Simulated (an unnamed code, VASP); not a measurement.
**Cross-check of Hf5Al38O67 (amorphous 21HfO2-79Al2O3 (mol %)) between VASP and the unnamed code**

Aim: how closely do two programs agree when they are given the same cell, functional and k mesh? Of the first pair: The structure shown is the start of the unnamed-code relaxation below; VASP solves that cell, so the two are compared at the walk's first step.

Calculated with the unnamed code; plane waves, with VASP 6.6.1 beside it; PBE.

## (1) Starting point

The cell holds 110 atoms: 5 Hf, 38 Al and 67 O. Cell: a = 10.802 Å, b = 10.802 Å, c = 10.802 Å, α = 90.0°, β = 90.0°, γ = 90.0°. As first built, before any earlier steps moved the atoms or strained the cell (in the runner's words): 110 atoms (5 Zr, 38 Al, 67 O) placed at random at 3.36 g/cm^3, melted at 5000 K for 10 ps at fixed volume with the Morse and Coulomb pair potential with partial charges (Pedone, Malavasi, Menziani, Cormack and Segre, J. Phys. Chem. B 110, 11780 (2006)). Quenched from 5000 K to 300 K at 50 K/ps and fixed volume, held 5 ps, then minimised at fixed cell. Then Zr was replaced by Hf (the potential has no terms for the new elements, so the cell is a start for a DFT relaxation).

## (2) the unnamed code: relaxation, PBE

The unnamed code runs on its default PAW (the set named soft_2) files.

The two programs are compared at the cell with which this relaxation starts, whose forces are those of its first step.

input.yaml reads:

```yaml
crystal:
  lattice:
    - [10.8017, 0.0, 0.0]
    - [0.0, 10.8017, 0.0]
    - [0.0, 0.0, 10.8017]
  atoms:
    - { symbol: Hf, position: [0.10679, 0.10672, 0.7009] }
    - { symbol: Hf, position: [0.96926, 0.06695, 0.23748] }
    - { symbol: Hf, position: [0.25632, 0.83582, 0.72598] }
    - { symbol: Hf, position: [0.04207, 0.41346, 0.89877] }
    - { symbol: Hf, position: [0.44294, 0.06804, 0.90656] }
    - { symbol: Al, position: [0.01286, 0.72593, 0.2605] }
    - { symbol: Al, position: [0.15646, 0.54276, 0.42792] }
    - { symbol: Al, position: [0.32126, 0.07634, 0.21052] }
    - { symbol: Al, position: [0.50925, 0.88678, 0.37532] }
    - { symbol: Al, position: [0.90234, 0.78285, 0.98375] }
    - { symbol: Al, position: [0.69799, 0.21352, 0.06971] }
    - { symbol: Al, position: [0.42409, 0.75488, 0.99912] }
    - { symbol: Al, position: [0.59305, 0.34573, 0.39045] }
    - { symbol: Al, position: [0.62368, 0.06771, 0.24238] }
    - { symbol: Al, position: [0.55898, 0.47999, 0.64133] }
    - { symbol: Al, position: [0.76971, 0.99992, 0.48792] }
    - { symbol: Al, position: [0.76708, 0.8209, 0.26026] }
    - { symbol: Al, position: [0.23191, 0.30205, 0.55] }
    - { symbol: Al, position: [0.85697, 0.52291, 0.38726] }
    - { symbol: Al, position: [0.053, 0.39232, 0.21281] }
    - { symbol: Al, position: [0.74098, 0.36133, 0.87726] }
    - { symbol: Al, position: [0.5665, 0.88338, 0.69822] }
    - { symbol: Al, position: [0.64646, 0.6373, 0.85709] }
    - { symbol: Al, position: [0.85052, 0.43836, 0.63369] }
    - { symbol: Al, position: [0.35802, 0.31814, 0.78649] }
    - { symbol: Al, position: [0.70103, 0.71409, 0.55612] }
    - { symbol: Al, position: [0.5357, 0.49142, 0.06324] }
    - { symbol: Al, position: [0.42576, 0.69637, 0.4887] }
    - { symbol: Al, position: [0.91876, 0.10181, 0.91586] }
    - { symbol: Al, position: [0.1507, 0.97841, 0.99608] }
[... 74 atom lines left out ...]
    - { symbol: O, position: [0.51466, 0.72355, 0.33152] }
    - { symbol: O, position: [0.76891, 0.67482, 0.9505] }
    - { symbol: O, position: [0.34526, 0.24176, 0.92999] }
    - { symbol: O, position: [0.16974, 0.95309, 0.58552] }
    - { symbol: O, position: [0.13716, 0.6813, 0.70081] }
    - { symbol: O, position: [0.34022, 0.28572, 0.44188] }
kpoints:
  mp_grid: { grid: [1, 1, 1] }
hamiltonian:
  xc: pbe
scf:
  occupations: { method: fermi_dirac, width: 0.025 }
output:
  forces: true
relax:
  f_tol: 0.04
  max_steps: 250
  cell: {}
```

The run is started by

```console
$ dft run input.yaml --threads 4 --pin off --max-ram 8192MiB --backend cpu --events-out ev --progress --plain --runs-dir out
```

Numbers of over 12 decimals in the logs are rounded to 6 here.

The log of the run:

```text
Engine: dft, x86_64-unknown-linux-gnu
Pseudopotentials: kind: paw
Pseudopotential: Hf, paw, valence charge 26, recommended cutoff 420 eV (normal), Hf.paw
Pseudopotential: Al, paw, valence charge 3, recommended cutoff 420 eV (normal), Al.paw
Pseudopotential: O, paw, valence charge 6, recommended cutoff 420 eV (normal), O.paw
Functional definition: PBE
  parameter kappa = 0.804
  parameter beta = 0.066725
  exchange = pbe_x(kappa = kappa, mu = beta*pi^2/3)
  correlation = pbe_c(beta = beta)
Crystal: 110 atoms, lattice volume = 1260.307 Å³
Basis set: ecut = 420 eV, 24573 PW (Γ), exchange–correlation on 150×150×150 points (8 copies of the dense FFT grid, shifted against one another)
Bands: 433, of which v1, the nominal top of the filled ones, is band 323 counted from 1 (322 counted from 0)
Symmetry: 1 space group operations
Space group: P1 (ITA 1), of the structure as read, at distance tolerance 1.1e-4 Å
k-points: 1
Non-local potential: Hf, projectors of the file, l = 0: 3, l = 1: 2, l = 2: 2, l = 3: 3
Non-local potential: Al, projectors of the file, l = 0: 2, l = 1: 2, l = 2: 1
Non-local potential: O, projectors of the file, l = 0: 2, l = 1: 2, l = 2: 1
PAW form: soft (Blöchl's): semilocal exchange-correlation on the pseudo side does not see the compensation charge
PAW one-centre angular grid: Hf, 590 points (default); XC on 64 Gauss nodes
PAW one-centre angular grid: Al, 110 points (default); XC on 64 Gauss nodes
PAW one-centre angular grid: O, 110 points (default); XC on 64 Gauss nodes
Initial density: superposition of atomic densities (neutral atoms: chi_scale 0, normalization atom), corrected by the library's trained network
Initial wavefunctions: pseudopotential atomic-orbital guess
Functional: x = pbe(κ = 0.804, μ = 0.219515), c = pbe(β = 0.066725)
SCF iter   1: F=—  HF=-137200.488326 eV  |F-HF|=—  |Δ(HF+E_count)|=         —  Δρ=2.52e-3  dr2=7.76e-2  ethr=1.77e-3  ⟨swp⟩=6.0  Hψ=1844  notcnv=0  defer=26
preconditioner: auto → Resta (q_TF=auto, 2.441 Å⁻¹)  ε∞=3.9  [insulator: Δε(μ)=3.629 eV  Ē_g=15.070 eV  σ=0.025 eV  W_gap=1.00  n_scr=304 (ndim 8)  ℏωp=25.7 eV  f_vac=0.051  D(μ)=0.00/eV (n_scr^D=0)  ε∞_Penn≈3.9]
SCF iter   2: F=—  HF=-137200.495424 eV  |F-HF|=—  |Δ(HF+E_count)|=   7.10e-3  Δρ=1.33e-3  dr2=1.84e-2  ethr=1.20e-5  ⟨swp⟩=2.0  Hψ=810  notcnv=0  defer=101
SCF iter   3: F=—  HF=-137200.500274 eV  |F-HF|=—  |Δ(HF+E_count)|=   4.85e-3  Δρ=5.64e-4  dr2=5.09e-3  ethr=2.86e-6  ⟨swp⟩=2.0  Hψ=589  notcnv=0  defer=101
SCF iter   4: F=—  HF=-137200.500664 eV  |F-HF|=—  |Δ(HF+E_count)|=   3.89e-4  Δρ=1.59e-4  dr2=3.73e-4  ethr=7.89e-7  ⟨swp⟩=2.0  Hψ=589  notcnv=0  defer=101
SCF iter   5: F=—  HF=-137200.500765 eV  |F-HF|=—  |Δ(HF+E_count)|=   1.01e-4  Δρ=1.15e-4  dr2=1.46e-4  ethr=5.78e-8  ⟨swp⟩=2.0  Hψ=655  notcnv=0  defer=101
SCF iter   6: F=—  HF=-137200.500732 eV  |F-HF|=—  |Δ(HF+E_count)|=   3.26e-5  Δρ=2.72e-5  dr2=1.02e-5  ethr=2.26e-8  ⟨swp⟩=2.0  Hψ=655  notcnv=0  defer=101
SCF iter   7: F=—  HF=-137200.498826 eV  |F-HF|=—  |Δ(HF+E_count)|=   1.91e-3  Δρ=1.47e-5  dr2=2.57e-6  ethr=1.58e-9  ⟨swp⟩=2.0  Hψ=756  notcnv=0  defer=101
SCF iter   8: F=—  HF=-137200.498827 eV  |F-HF|=—  |Δ(HF+E_count)|=   1.07e-6  Δρ=7.43e-6  dr2=6.64e-7  ethr=3.98e-10  ⟨swp⟩=2.0  Hψ=655  notcnv=0  defer=101
SCF iter   9: F=-137200.498828 eV  HF=-137200.498828 eV  |F-HF|=3.96e-8  |Δ(HF+E_count)|=   3.14e-7  Δρ=1.76e-6  dr2=5.38e-8  ethr=1.55e-11  ⟨swp⟩=2.0  Hψ=1411  notcnv=0
SCF 1 converged in 9 iterations: F = -137200.498828 eV  dr2 = 5.38e-8
  greatest PAW one-centre occupation: 0.999 electrons in one spin orbital (limit 2), on the Hf atom at site 3 (counted from 0), in its partial waves of l = 0
relax step   1: F+E_penalty+E_count = -137200.49882779 eV  Δ(F+E_penalty+E_count) = +0.000e0 eV  max|allowed force component| = 1.505e0 eV/Å  Δτ_max = 0.0000 Å  P = -0.591 GPa  Ω = 1260.307 Å³  (9 SCF iters, dr2 threshold 1.00e-7 eV, accepted)
Crystal: 110 atoms, lattice volume = 1243.363 Å³
Basis set: ecut = 420 eV, 24235 PW (Γ), exchange–correlation on 150×150×150 points (8 copies of the dense FFT grid, shifted against one another)
Initial density: handed on by an earlier stage of this run
Initial wavefunctions: those handed on with the density
iter 1 solved again at ethr=1.75e-4 eV; its pass at ethr=3.10e-3 eV (dr2=1.13e0 eV) is discarded
SCF iter   1: F=—  HF=-137202.203078 eV  |F-HF|=—  |Δ(HF+E_count)|=         —  Δρ=9.45e-3  dr2=1.13e0  ethr=1.75e-4  ⟨swp⟩=3.0  Hψ=2001  notcnv=0
preconditioner: auto → Resta (q_TF=auto, 2.446 Å⁻¹)  ε∞=3.9  [insulator: Δε(μ)=3.613 eV  Ē_g=15.169 eV  σ=0.025 eV  W_gap=1.00  n_scr=304 (ndim 8)  ℏωp=25.9 eV  f_vac=0.047  D(μ)=0.00/eV (n_scr^D=0)  ε∞_Penn≈3.9]
SCF iter   2: F=—  HF=-137201.901240 eV  |F-HF|=—  |Δ(HF+E_count)|=   3.02e-1  Δρ=3.85e-3  dr2=1.82e-1  ethr=1.75e-4  ⟨swp⟩=4.0  Hψ=975  notcnv=0
[...]
- { symbol: Hf, position: [0.046444, 0.408058, 0.899340] }
    - { symbol: Hf, position: [0.429522, 0.061092, 0.903317] }
    - { symbol: Al, position: [0.024092, 0.732462, 0.266090] }
    - { symbol: Al, position: [0.147935, 0.545197, 0.442374] }
    - { symbol: Al, position: [0.313738, 0.082395, 0.221450] }
    - { symbol: Al, position: [0.501653, 0.891032, 0.384803] }
    - { symbol: Al, position: [0.915123, 0.783820, 0.981450] }
    - { symbol: Al, position: [0.680790, 0.221873, 0.084920] }
    - { symbol: Al, position: [0.425454, 0.749157, 0.972961] }
    - { symbol: Al, position: [0.595624, 0.336546, 0.371074] }
    - { symbol: Al, position: [0.620542, 0.041725, 0.218842] }
    - { symbol: Al, position: [0.563381, 0.472965, 0.625547] }
    - { symbol: Al, position: [0.764141, 0.999625, 0.488093] }
    - { symbol: Al, position: [0.772301, 0.818596, 0.251814] }
    - { symbol: Al, position: [0.234532, 0.294681, 0.549988] }
    - { symbol: Al, position: [0.852779, 0.530550, 0.397413] }
    - { symbol: Al, position: [0.046375, 0.398015, 0.217200] }
    - { symbol: Al, position: [0.745387, 0.353910, 0.880624] }
    - { symbol: Al, position: [0.584380, 0.909066, 0.681193] }
    - { symbol: Al, position: [0.664615, 0.641478, 0.841909] }
    - { symbol: Al, position: [0.838028, 0.440730, 0.642770] }
    - { symbol: Al, position: [0.364534, 0.312419, 0.789514] }
    - { symbol: Al, position: [0.702845, 0.717924, 0.547928] }
    - { symbol: Al, position: [0.532439, 0.497878, 0.055214] }
    - { symbol: Al, position: [0.420854, 0.700999, 0.494603] }
    - { symbol: Al, position: [0.915579, 0.101219, 0.923258] }
[...]
- { symbol: Al, position: [0.634398, 0.210014, 0.662923] }
    - { symbol: Al, position: [0.597029, 0.583627, 0.322328] }
    - { symbol: Al, position: [0.961359, 0.243788, 0.445317] }
    - { symbol: Al, position: [1.013738, 0.645099, 0.773097] }
    - { symbol: Al, position: [0.198632, 0.930685, 0.429592] }
    - { symbol: Al, position: [0.288506, 0.332948, 0.058465] }
    - { symbol: Al, position: [0.285379, 0.700987, 0.262371] }
    - { symbol: Al, position: [0.837109, 0.904677, 0.745222] }
    - { symbol: O, position: [0.318662, 0.245372, 0.194463] }
    - { symbol: O, position: [0.646569, 0.569645, 0.153989] }
    - { symbol: O, position: [0.509010, 0.884941, 0.952807] }
    - { symbol: O, position: [0.290616, 0.622755, 0.412316] }
    - { symbol: O, position: [0.557671, 0.592820, 0.511623] }
    - { symbol: O, position: [-0.00268459, 0.250790, 0.282422] }
    - { symbol: O, position: [0.788059, 0.105413, 0.172697] }
    - { symbol: O, position: [0.163789, 0.810377, 0.323304] }
    - { symbol: O, position: [0.789316, 0.205971, 0.952243] }
    - { symbol: O, position: [0.905063, 0.486881, 0.222507] }
    - { symbol: O, position: [0.524812, 0.618652, 0.935247] }
    - { symbol: O, position: [0.195434, 0.456721, 0.573992] }
    - { symbol: O, position: [0.426979, 0.948095, 0.735597] }
    - { symbol: O, position: [0.646170, 0.062435, 0.591419] }
    - { symbol: O, position: [0.204982, 0.996912, 0.837638] }
    - { symbol: O, position: [0.282472, 0.750485, 0.884349] }
    - { symbol: O, position: [0.907812, 0.389323, 0.494321] }
    - { symbol: O, position: [0.079799, 0.835922, 0.026417] }
    - { symbol: O, position: [0.620503, 0.361986, 0.00287662] }
    - { symbol: O, position: [0.736334, 0.696278, 0.364219] }
    - { symbol: O, position: [0.564275, 0.828999, 0.529885] }
    - { symbol: O, position: [0.058706, 0.612799, 0.933289] }
    - { symbol: O, position: [0.172562, 0.424006, 0.325113] }
    - { symbol: O, position: [0.267220, 0.218529, 0.692858] }
[...]
- { symbol: O, position: [0.177199, 0.049726, 0.314933] }
    - { symbol: O, position: [0.349689, 0.872812, 0.475756] }
    - { symbol: O, position: [0.477520, 0.727995, 0.323624] }
    - { symbol: O, position: [0.779303, 0.673521, 0.955256] }
    - { symbol: O, position: [0.338397, 0.235515, 0.935557] }
    - { symbol: O, position: [0.148777, 0.949532, 0.593166] }
    - { symbol: O, position: [0.147481, 0.675211, 0.684559] }
    - { symbol: O, position: [0.352380, 0.268424, 0.442518] }
```

Elapsed: 99 s, on 4 threads of Intel Xeon Platinum 8375C at 2.90GHz (Ice Lake), shared host; peak memory 1.9 GiB.

The column dr2 measures how far the density is from self-consistency, as an energy; F and HF (Harris–Foulkes) agree once it is small.

## (3) VASP: single point, PBE, start cell, pair 1

The same cell, functional, mesh and smearing now go to VASP, with its own data sets.

Lines of VASP's logs that name or quote its potential files are left out.

INCAR reads:

```
SYSTEM = Hf5Al38O67
PREC = Accurate
ENCUT = 520
EDIFF = 1E-06
NELM = 120
ISMEAR = -1
SIGMA = 0.025
LREAL = Auto
ALGO = Normal
GGA = PE
NBANDS = 360
LASPH = .TRUE.
LORBIT = 11
LWAVE = .FALSE.
LCHARG = .FALSE.
ISIF = 2
GGA_COMPAT = .FALSE.
EFERMI = MIDGAP
NCORE = 2
```

POSCAR reads:

```
Hf5Al38O67
1.0
   10.8017000000      0.0000000000      0.0000000000
    0.0000000000     10.8017000000      0.0000000000
    0.0000000000      0.0000000000     10.8017000000
Hf Al O
5 38 67
Direct
    0.1067887462      0.1067239416      0.7008989326
    0.9692640973      0.0669524242      0.2374811372
    0.2563207643      0.8358221391      0.7259783182
    0.0420674523      0.4134626957      0.8987659350
    0.4429395373      0.0680355870      0.9065610043
    0.0128590870      0.7259320292      0.2604960330
    0.1564568540      0.5427571586      0.4279233824
    0.3212642454      0.0763398354      0.2105224178
    0.5092531731      0.8867770814      0.3753205514
    0.9023394466      0.7828489960      0.9837525575
    0.6979919827      0.2135219456      0.0697112492
    0.4240906524      0.7548811761      0.9991205088
    0.5930455391      0.3457326162      0.3904477999
    0.6236796060      0.0677115639      0.2423785145
    0.5589768277      0.4799892609      0.6413342344
    0.7697121749      0.9999166798      0.4879231973
    0.7670829592      0.8208985623      0.2602553302
    0.2319079404      0.3020543063      0.5499967598
    0.8569669589      0.5229084311      0.3872631160
    0.0530009165      0.3923178759      0.2128090949
    0.7409759575      0.3613320126      0.8772600609
    0.5665034208      0.8833794680      0.6982234278
    0.6464630567      0.6372978327      0.8570873103
    0.8505235287      0.4383569253      0.6336872900
    0.3580177194      0.3181443662      0.7864873122
    0.7010285418      0.7140913004      0.5561161669
    0.5357027135      0.4914226464      0.0632400455
    0.4257570568      0.6963718674      0.4887008526
    0.9187627873      0.1018080487      0.9158558375
    0.1506985012      0.9784108057      0.9960839497
[... 74 atom lines left out ...]
    0.5146597295      0.7235527741      0.3315218901
    0.7689067462      0.6748197043      0.9504985326
    0.3452604683      0.2417582418      0.9299925012
    0.1697417999      0.9530907172      0.5855189461
    0.1371635946      0.6813001657      0.7008063546
    0.3402242240      0.2857235435      0.4418841479
```

KPOINTS reads:

```
Automatic mesh
0
Gamma
1 1 1
0 0 0
```

Potentials, in the order of the species: Hf_pv, Al and O (PBE family, release 64).

The run is started by

```console
$ mpirun -np 8 vasp_gam
```

The log of the run:

```text
[banner, memory and clock lines left out]
running    8 mpi-ranks, on    1 nodes
[...]
LDA part: xc-table for (Slater+PW92), standard interpolation
 POSCAR, INCAR and KPOINTS ok, starting setup
[...]
entering main loop
       N       E                     dE             d eps       ncg     rms          rms(c)
DAV:   1     0.492011832953E+04    0.49201E+04   -0.33805E+05   736   0.156E+03
DAV:   2    -0.553128484848E+03   -0.54732E+04   -0.52904E+04   896   0.382E+02
DAV:   3    -0.969092617171E+03   -0.41596E+03   -0.41289E+03   848   0.108E+02
DAV:   4    -0.977003559450E+03   -0.79109E+01   -0.78760E+01   840   0.164E+01
[...]
DAV:  18    -0.843883509221E+03    0.33784E-05   -0.60293E-05   840   0.173E-02    0.122E-02
DAV:  19    -0.843883508122E+03    0.10991E-05   -0.56773E-06   824   0.603E-03    0.693E-03
DAV:  20    -0.843883507536E+03    0.58594E-06   -0.27044E-06   592   0.482E-03
   1 F= -.84388351E+03 E0= -.84388351E+03  d E =0.000000E+00
```

OUTCAR, selected parts (step 3):

```text
  FREE ENERGIE OF THE ION-ELECTRON SYSTEM (eV)
  ---------------------------------------------------
  free  energy   TOTEN  =      -843.8835075362 eV

  energy  without entropy=     -843.8835075362  energy(sigma->0) =     -843.88350754

[... 2 further parts left out ...]
[key lines of the parts left out:]
E-fermi :   5.3450
```

Harder data sets than Hf_pv exist (the GW ones), and pressures, volumes and forces can shift noticeably with them.

[end of part 1 of 2]

[Lines on the potential files, build, host, timing and source positions are cut from VASP's logs without a mark.]

[Logs are printed without paths, hosts, clocks, repeated set-up lines and the standing remarks that a program may print on its own settings, such as how far it seeks lower states.]

[Hosts, paths, dates, database ids (printed as entryN), source tags and the programs' standing remarks are cut or masked in the printed files.]

[VASP runs that did not converge can be left out without a line of their own.]
